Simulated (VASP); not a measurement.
# LuB2Rh3 (P6/mmm) in VASP: further runs

The runs below take LuB2Rh3 through single point, with LDA.

Everything below comes from runs of VASP 6.6.1. Logs are shortened: lines on timing, memory, paths and dates and some standing lists are left out, and cuts for length are marked.

### 1 The cell of the first run

Symmetry: P6/mmm, No. 191, hexagonal system. Conventional cell: a = 5.404 Å, b = 5.404 Å, c = 3.119 Å, α = 90.00°, β = 90.00°, γ = 120.00°. Within 4.1 Å of Lu (site symmetry 6/mmm) lie 2 Lu at 3.12 Å and 12 Rh at 3.12 Å and 6 B at 3.12 Å. B (site symmetry -6m2) has 6 Rh at 2.21 Å within 2.9 Å. Rh (site symmetry mmm) has 4 B at 2.21 Å and 4 Rh at 2.70 Å within 2.9 Å.

### 2 Single point, LDA

File INCAR:

```
SYSTEM = LuB2Rh3
  ALGO = Normal
  EDIFF = 1E-7
  ENCUT = 520
  GGA = CA
  ISIF = 2
  ISMEAR = -1
  LASPH = .True.
  LCHARG = .False.
  LREAL = .False.
  LWAVE = .False.
  NBANDS = 47
  NELM = 80
  PREC = Accurate
  SIGMA = 0.15
```

File KPOINTS:

```
k-points
0
Gamma
  5 5 7
  0 0 0
```

File POSCAR:

```
LuB2Rh3
1.0
    5.4038140000      0.0000000000      0.0000000000
   -2.7019070000      4.6798410000      0.0000000000
    0.0000000000      0.0000000000      3.1188040000
Lu B Rh
1 2 3
Direct
    0.0000000000      0.0000000000      0.5000000000
    0.3333330000      0.6666670000      0.5000000000
    0.6666670000      0.3333330000      0.5000000000
    0.5000000000      0.5000000000      0.0000000000
    0.5000000000      0.0000000000      0.0000000000
    0.0000000000      0.5000000000      0.0000000000
```

Potentials or basis: VASP PAW PBE potentials, release 64 (Lu, B, Rh_pv).

Command:

```
$ cat potpaw_PBE.64/Lu/POTCAR potpaw_PBE.64/B/POTCAR potpaw_PBE.64/Rh_pv/POTCAR > POTCAR
$ mpirun -np 1 vasp_std > vasp.out
```

OUTCAR:

```text
SYSTEM = LuB2Rh3
   EDIFF = 1E-7
   ENCUT = 520
   GGA = CA
   ISIF = 2
   ISMEAR = -1
   LASPH = .True.
   LREAL = .False.
   NELM = 80
   PREC = Accurate

 ion  position               nearest neighbor table
   1  0.000  0.000  0.500-   5 3.12   5 3.12   5 3.12   5 3.12   4 3.12   6 3.12   6 3.12   6 3.12
                             6 3.12   4 3.12   4 3.12   4 3.12
   2  0.333  0.667  0.500-   6 2.21   6 2.21   5 2.21   5 2.21   4 2.21   4 2.21
   3  0.667  0.333  0.500-   6 2.21   6 2.21   5 2.21   5 2.21   4 2.21   4 2.21
   4  0.500  0.500  0.000-   2 2.21   3 2.21   2 2.21   3 2.21   6 2.70   6 2.70   5 2.70   5 2.70
                             1 3.12   1 3.12   1 3.12   1 3.12
   5  0.500  0.000  0.000-   2 2.21   3 2.21   2 2.21   3 2.21   4 2.70   6 2.70   4 2.70   6 2.70
                             1 3.12   1 3.12   1 3.12   1 3.12
   6  0.000  0.500  0.000-   2 2.21   3 2.21   2 2.21   3 2.21   4 2.70   4 2.70   5 2.70   5 2.70
                             1 3.12   1 3.12   1 3.12   1 3.12

  LATTYP: Found a hexagonal cell.
 ALAT       =     5.4038140000
 C/A-ratio  =     0.5771486583

  Lattice vectors:

 A1 = (   5.4038140000,   0.0000000000,   0.0000000000)
 A2 = (  -2.7019070000,   4.6798410000,   0.0000000000)
 A3 = (   0.0000000000,   0.0000000000,   3.1188040000)

Analysis of symmetry for initial positions (statically):
=====================================================================
 Subroutine PRICEL returns:
 Original cell was already a primitive cell.

 Routine SETGRP: Setting up the symmetry group for a
 hexagonal supercell.

 Subroutine GETGRP returns: Found 24 space group operations
 (whereof 24 operations were pure point group operations)
 out of a pool of 24 trial point group operations.

The static configuration has the point symmetry D_6h.

Analysis of symmetry for dynamics (positions and initial velocities):
=====================================================================
 Subroutine PRICEL returns:
 Original cell was already a primitive cell.

 Routine SETGRP: Setting up the symmetry group for a
 hexagonal supercell.

 Subroutine GETGRP returns: Found 24 space group operations
 (whereof 24 operations were pure point group operations)
 out of a pool of 24 trial point group operations.

The dynamic configuration has the point symmetry D_6h.

 Subroutine INISYM returns: Found 24 space group operations
 (whereof 24 operations are pure point group operations),
 and found     1 'primitive' translations

----------------------------------------------------------------------------------------

                                     Primitive cell

  volume of cell :      78.8714

  direct lattice vectors                    reciprocal lattice vectors
     5.403814000  0.000000000  0.000000000     0.185054482  0.106841237  0.000000000
    -2.701907000  4.679841000  0.000000000     0.000000000  0.213682473  0.000000000
     0.000000000  0.000000000  3.118804000     0.000000000  0.000000000  0.320635731

  length of vectors
     5.403814000  5.403814692  3.118804000     0.213682501  0.213682473  0.320635731

  position of ions in fractional coordinates (direct lattice)
     0.000000000  0.000000000  0.500000000
     0.333333000  0.666667000  0.500000000
     0.666667000  0.333333000  0.500000000
     0.500000000  0.500000000  0.000000000
     0.500000000  0.000000000  0.000000000
     0.000000000  0.500000000  0.000000000

  ion indices of the primitive-cell ions
   primitive index   ion index
                 1           1
                 2           2
                 3           3
                 4           4
                 5           5
                 6           6

----------------------------------------------------------------------------------------

 KPOINTS: k-points

Automatic generation of k-mesh.
 Grid dimensions read from file:
 generate k-points for:    5    5    7

 Generating k-lattice:

  Cartesian coordinates                     Fractional coordinates (reciprocal lattice)
     0.037010896  0.021368247  0.000000000     0.200000000  0.000000000  0.000000000
     0.000000000  0.042736495  0.000000000     0.000000000  0.200000000  0.000000000
     0.000000000  0.000000000  0.045805104     0.000000000  0.000000000  0.142857143

  Length of vectors
     0.042736500  0.042736495  0.045805104

  Shift w.r.t. Gamma in fractional coordinates (k-lattice)
     0.000000000  0.000000000  0.000000000

 Subroutine IBZKPT returns following result:
 ===========================================

 Found     20 irreducible k-points:

 Following reciprocal coordinates:
            Coordinates               Weight
  0.000000  0.000000  0.000000      1.000000
  0.200000 -0.000000  0.000000      6.000000
  0.400000  0.000000  0.000000      6.000000
  0.200000  0.200000  0.000000      6.000000
  0.400000  0.200000  0.000000      6.000000
  0.000000  0.000000  0.142857      2.000000
[... 12 lines left out ...]
  0.200000  0.200000  0.428571     12.000000
  0.400000  0.200000  0.428571     12.000000
   k-points           NKPTS =     20   k-points in BZ     NKDIM =     20   number of bands    NBANDS=     47
   number of dos      NEDOS =    301   number of ions     NIONS =      6
   total plane-waves  NPLWV =  38400
   dimension x,y,z NGX =    40 NGY =   40 NGZ =   24
   dimension x,y,z NGXF=    80 NGYF=   80 NGZF=   48
   ions per type =               1   2   3
   NGX,Y,Z   is equivalent  to a cutoff of  12.31, 12.31, 12.79 a.u.
   NGXF,Y,Z  is equivalent  to a cutoff of  24.61, 24.61, 25.59 a.u.
 SYSTEM =  LuB2Rh3
   PREC   = accura    normal or accurate (medium, high low for compatibility)
   ISTART =      0    job   : 0-new  1-cont  2-samecut
   ICHARG =      2    charge: 1-file 2-atom 10-const
   ISPIN  =      1    spin polarized calculation?
   LNONCOLLINEAR =      F non collinear calculations
   LSORBIT =      F    spin-orbit coupling
   LASPH  =      T    aspherical Exc in radial PAW
   ENCUT  =  520.0 eV  38.22 Ry    6.18 a.u.  10.05 10.05  5.80*2*pi/ulx,y,z
   NELM   =     80;   NELMIN=  2; NELMDL= -5     # of ELM steps
   EDIFF  = 0.1E-06   stopping-criterion for ELM
   LREAL  =      F    real-space projection
   EDIFFG = 0.1E-05   stopping-criterion for IOM
   NSW    =      0    number of steps for IOM
   IBRION =     -1    ionic relax: 0-MD 1-quasi-New 2-CG
   NFREE  =      0    steps in history (QN), initial steepest desc. (CG)
   ISIF   =      2    stress and relaxation
   ISYM   =      2    0-nonsym 1-usesym 2-fastsym
   POTIM  = 0.5000    time-step for ionic-motion
   TEBEG  =    0.0;   TEEND  =   0.0 temperature during run
   PSTRESS=    0.0 pullay stress
   NELECT =      76.0000    total number of electrons
   NUPDOWN=      -1.0000    fix difference up-down
   EMIN   =  10.00;   EMAX   =-10.00  energy-range for DOS
   EFERMI =   0.00;   METHOD = LEGACY
   ISMEAR =    -1;   SIGMA  =   0.15  broadening in eV -4-tet -1-fermi 0-gaus
   EFERMI_NEDOS =   21; number of points for ismear=-14 and -15
   IALGO  =     38    algorithm
   IMIX   =      4    mixing-type and parameters
     AMIX     =   0.40;   BMIX     =  1.00
     AMIX_MAG =   1.60;   BMIX_MAG =  1.00
  volume/ion in A,a.u.               =      13.15        88.71
  Fermi-wavevector in a.u.,A,eV,Ry     =   1.616986  3.055660 35.574373  2.614643
  Thomas-Fermi vector in A             =   2.711484
   LORBIT       =      0    0 simple, 1 ext, 2 COOP (PROOUT), +10 PAW based schemes
   GGA     = CA    functional components
   LHFCALC =     F    Hartree Fock is set to
   AEXX    =    0.0000 exact exchange contribution
   IVDW    =     0    specifies the selected vdW correction
   LEPSILON=     F    determine dielectric tensor
   LRPA    =     F    only Hartree local field effects (RPA)
 non-spin polarized calculation
  energy-cutoff  :      520.00
  volume of cell :       78.87
 maximum number of plane-waves:      2139
   NGX = 21   NGY = 21   NGZ = 11

 number of electron      75.9999977 magnetization

 Free energy of the ion-electron system (eV)
  ---------------------------------------------------
  ext. energy  EPLUGINS =         0.00000000
  ---------------------------------------------------
  free energy    TOTEN  =       -50.33086689 eV

  energy without entropy =      -50.15919149  energy(sigma->0) =      -50.24502919

 E-fermi :   8.2407     XC(G=0): -13.2698

 val. band max:        8.2297622770   @ k =   0.0000   0.0000   0.2857
 cond. band min:       8.2870142572   @ k =   0.0000   0.0000   0.4286
 fundamental gap:      0.0572519802
 Fermi energy:         8.2407012425

 k-point     1 :       0.0000    0.0000    0.0000
  band No.  band energies     occupation
      1     -47.6561      2.00000
      2     -38.7538      2.00000
      3     -38.3512      2.00000
      4     -38.3512      2.00000
      5     -38.2820      2.00000
      6     -38.2179      2.00000
[... 39 lines left out ...]
     46      14.0438      0.00000
     47      14.0478      0.00000

 k-point     2 :       0.2000   -0.0000    0.0000
  band No.  band energies     occupation
      1     -47.6562      2.00000
      2     -38.7162      2.00000
      3     -38.3723      2.00000
      4     -38.3367      2.00000
      5     -38.2766      2.00000
      6     -38.2233      2.00000
[... 39 lines left out ...]
     46      13.7473      0.00000
     47      13.9148      0.00000

 k-point     3 :       0.4000    0.0000    0.0000
  band No.  band energies     occupation
      1     -47.6563      2.00000
      2     -38.6329      2.00000
      3     -38.4301      2.00000
      4     -38.3106      2.00000
      5     -38.2641      2.00000
      6     -38.2359      2.00000
[... 839 lines left out ...]
     46      13.7099      0.00000
     47      13.8274      0.00000

 k-point    20 :       0.4000    0.2000    0.4286
  band No.  band energies     occupation
      1     -47.6185      2.00000
      2     -38.5709      2.00000
      3     -38.4731      2.00000
      4     -38.3453      2.00000
      5     -38.3308      2.00000
      6     -38.3026      2.00000
[... 39 lines left out ...]
     46      13.4216      0.00000
     47      14.1199      0.00000

------------------------ aborting loop because EDIFF is reached ----------------------------------------

  FORCE on cell =-STRESS in cart. coord.  units (eV):
  Direction    XX          YY          ZZ          XY          YZ          ZX
  --------------------------------------------------------------------------------------
  -------------------------------------------------------------------------------------
  Total       -6.0476661     -6.0476681     -5.7106011      0.0000000     -0.0000000      0.0000000
  in kB     -122.8510332   -122.8510751   -116.0039643      0.0000000     -0.0000000      0.0000000
  external PRESSURE =    -120.5686908 kB  Pullay stress =       0.0000000 kB

 VOLUME and BASIS-vectors are now :
 -----------------------------------------------------------------------------
  energy-cutoff  :      520.00
  volume of cell :       78.87
      direct lattice vectors                 reciprocal lattice vectors
     5.403814000  0.000000000  0.000000000     0.185054482  0.106841237  0.000000000
    -2.701907000  4.679841000  0.000000000     0.000000000  0.213682473  0.000000000
     0.000000000  0.000000000  3.118804000     0.000000000  0.000000000  0.320635731

 POSITION                                       TOTAL-FORCE (eV/Angst)
 -----------------------------------------------------------------------------------
      0.00000      0.00000      1.55940        -0.000000      0.000000     -0.000000
     -0.00000      3.11990      1.55940        -0.000000      0.000000      0.000000
      2.70191      1.55995      1.55940         0.000000     -0.000000     -0.000000
      1.35095      2.33992      0.00000        -0.000000      0.000000     -0.000000
      2.70191      0.00000      0.00000        -0.000000      0.000000     -0.000000
     -1.35095      2.33992      0.00000        -0.000000      0.000000     -0.000000
 -----------------------------------------------------------------------------------
    total drift:                               -0.000000      0.000000     -0.000000

  FREE ENERGIE OF THE ION-ELECTRON SYSTEM (eV)
  ---------------------------------------------------
  free  energy   TOTEN  =       -50.3308668935 eV

  energy  without entropy=      -50.1591914894  energy(sigma->0) =      -50.24502919
```

It used 190 s of CPU time on 1 thread of AMD EPYC 7R13 Processor (Zen 3) (shared host).

What came out:

```yaml
Free_energy: -50.3309 eV
Pressure: -12.1 GPa
Band_gap_on_the_k_mesh: zero (band 38 reaches 8.53 eV, above the bottom of band 39 at 7.88 eV)
```

Levels at points of the mesh, in eV from the Fermi level:
| k point | band 34 | band 35 | band 36 | band 37 | band 38 | band 39 | band 40 | band 41 | band 42 | band 43 |
| --- | --- | --- | --- | --- | --- | --- | --- | --- | --- | --- |
| (0.00, 0.00, 0.00) | -1.23 | -1.23 | -1.14 | -1.14 | -0.93 | 0.58 | 0.82 | 1.05 | 2.21 | 2.21 |

Caveat: the PAW data sets were made with another functional, which shifts forces and pressure a little; spin-orbit coupling is left out, which moves the levels of the heavy elements.

(Part 1 of 2 ends here.)
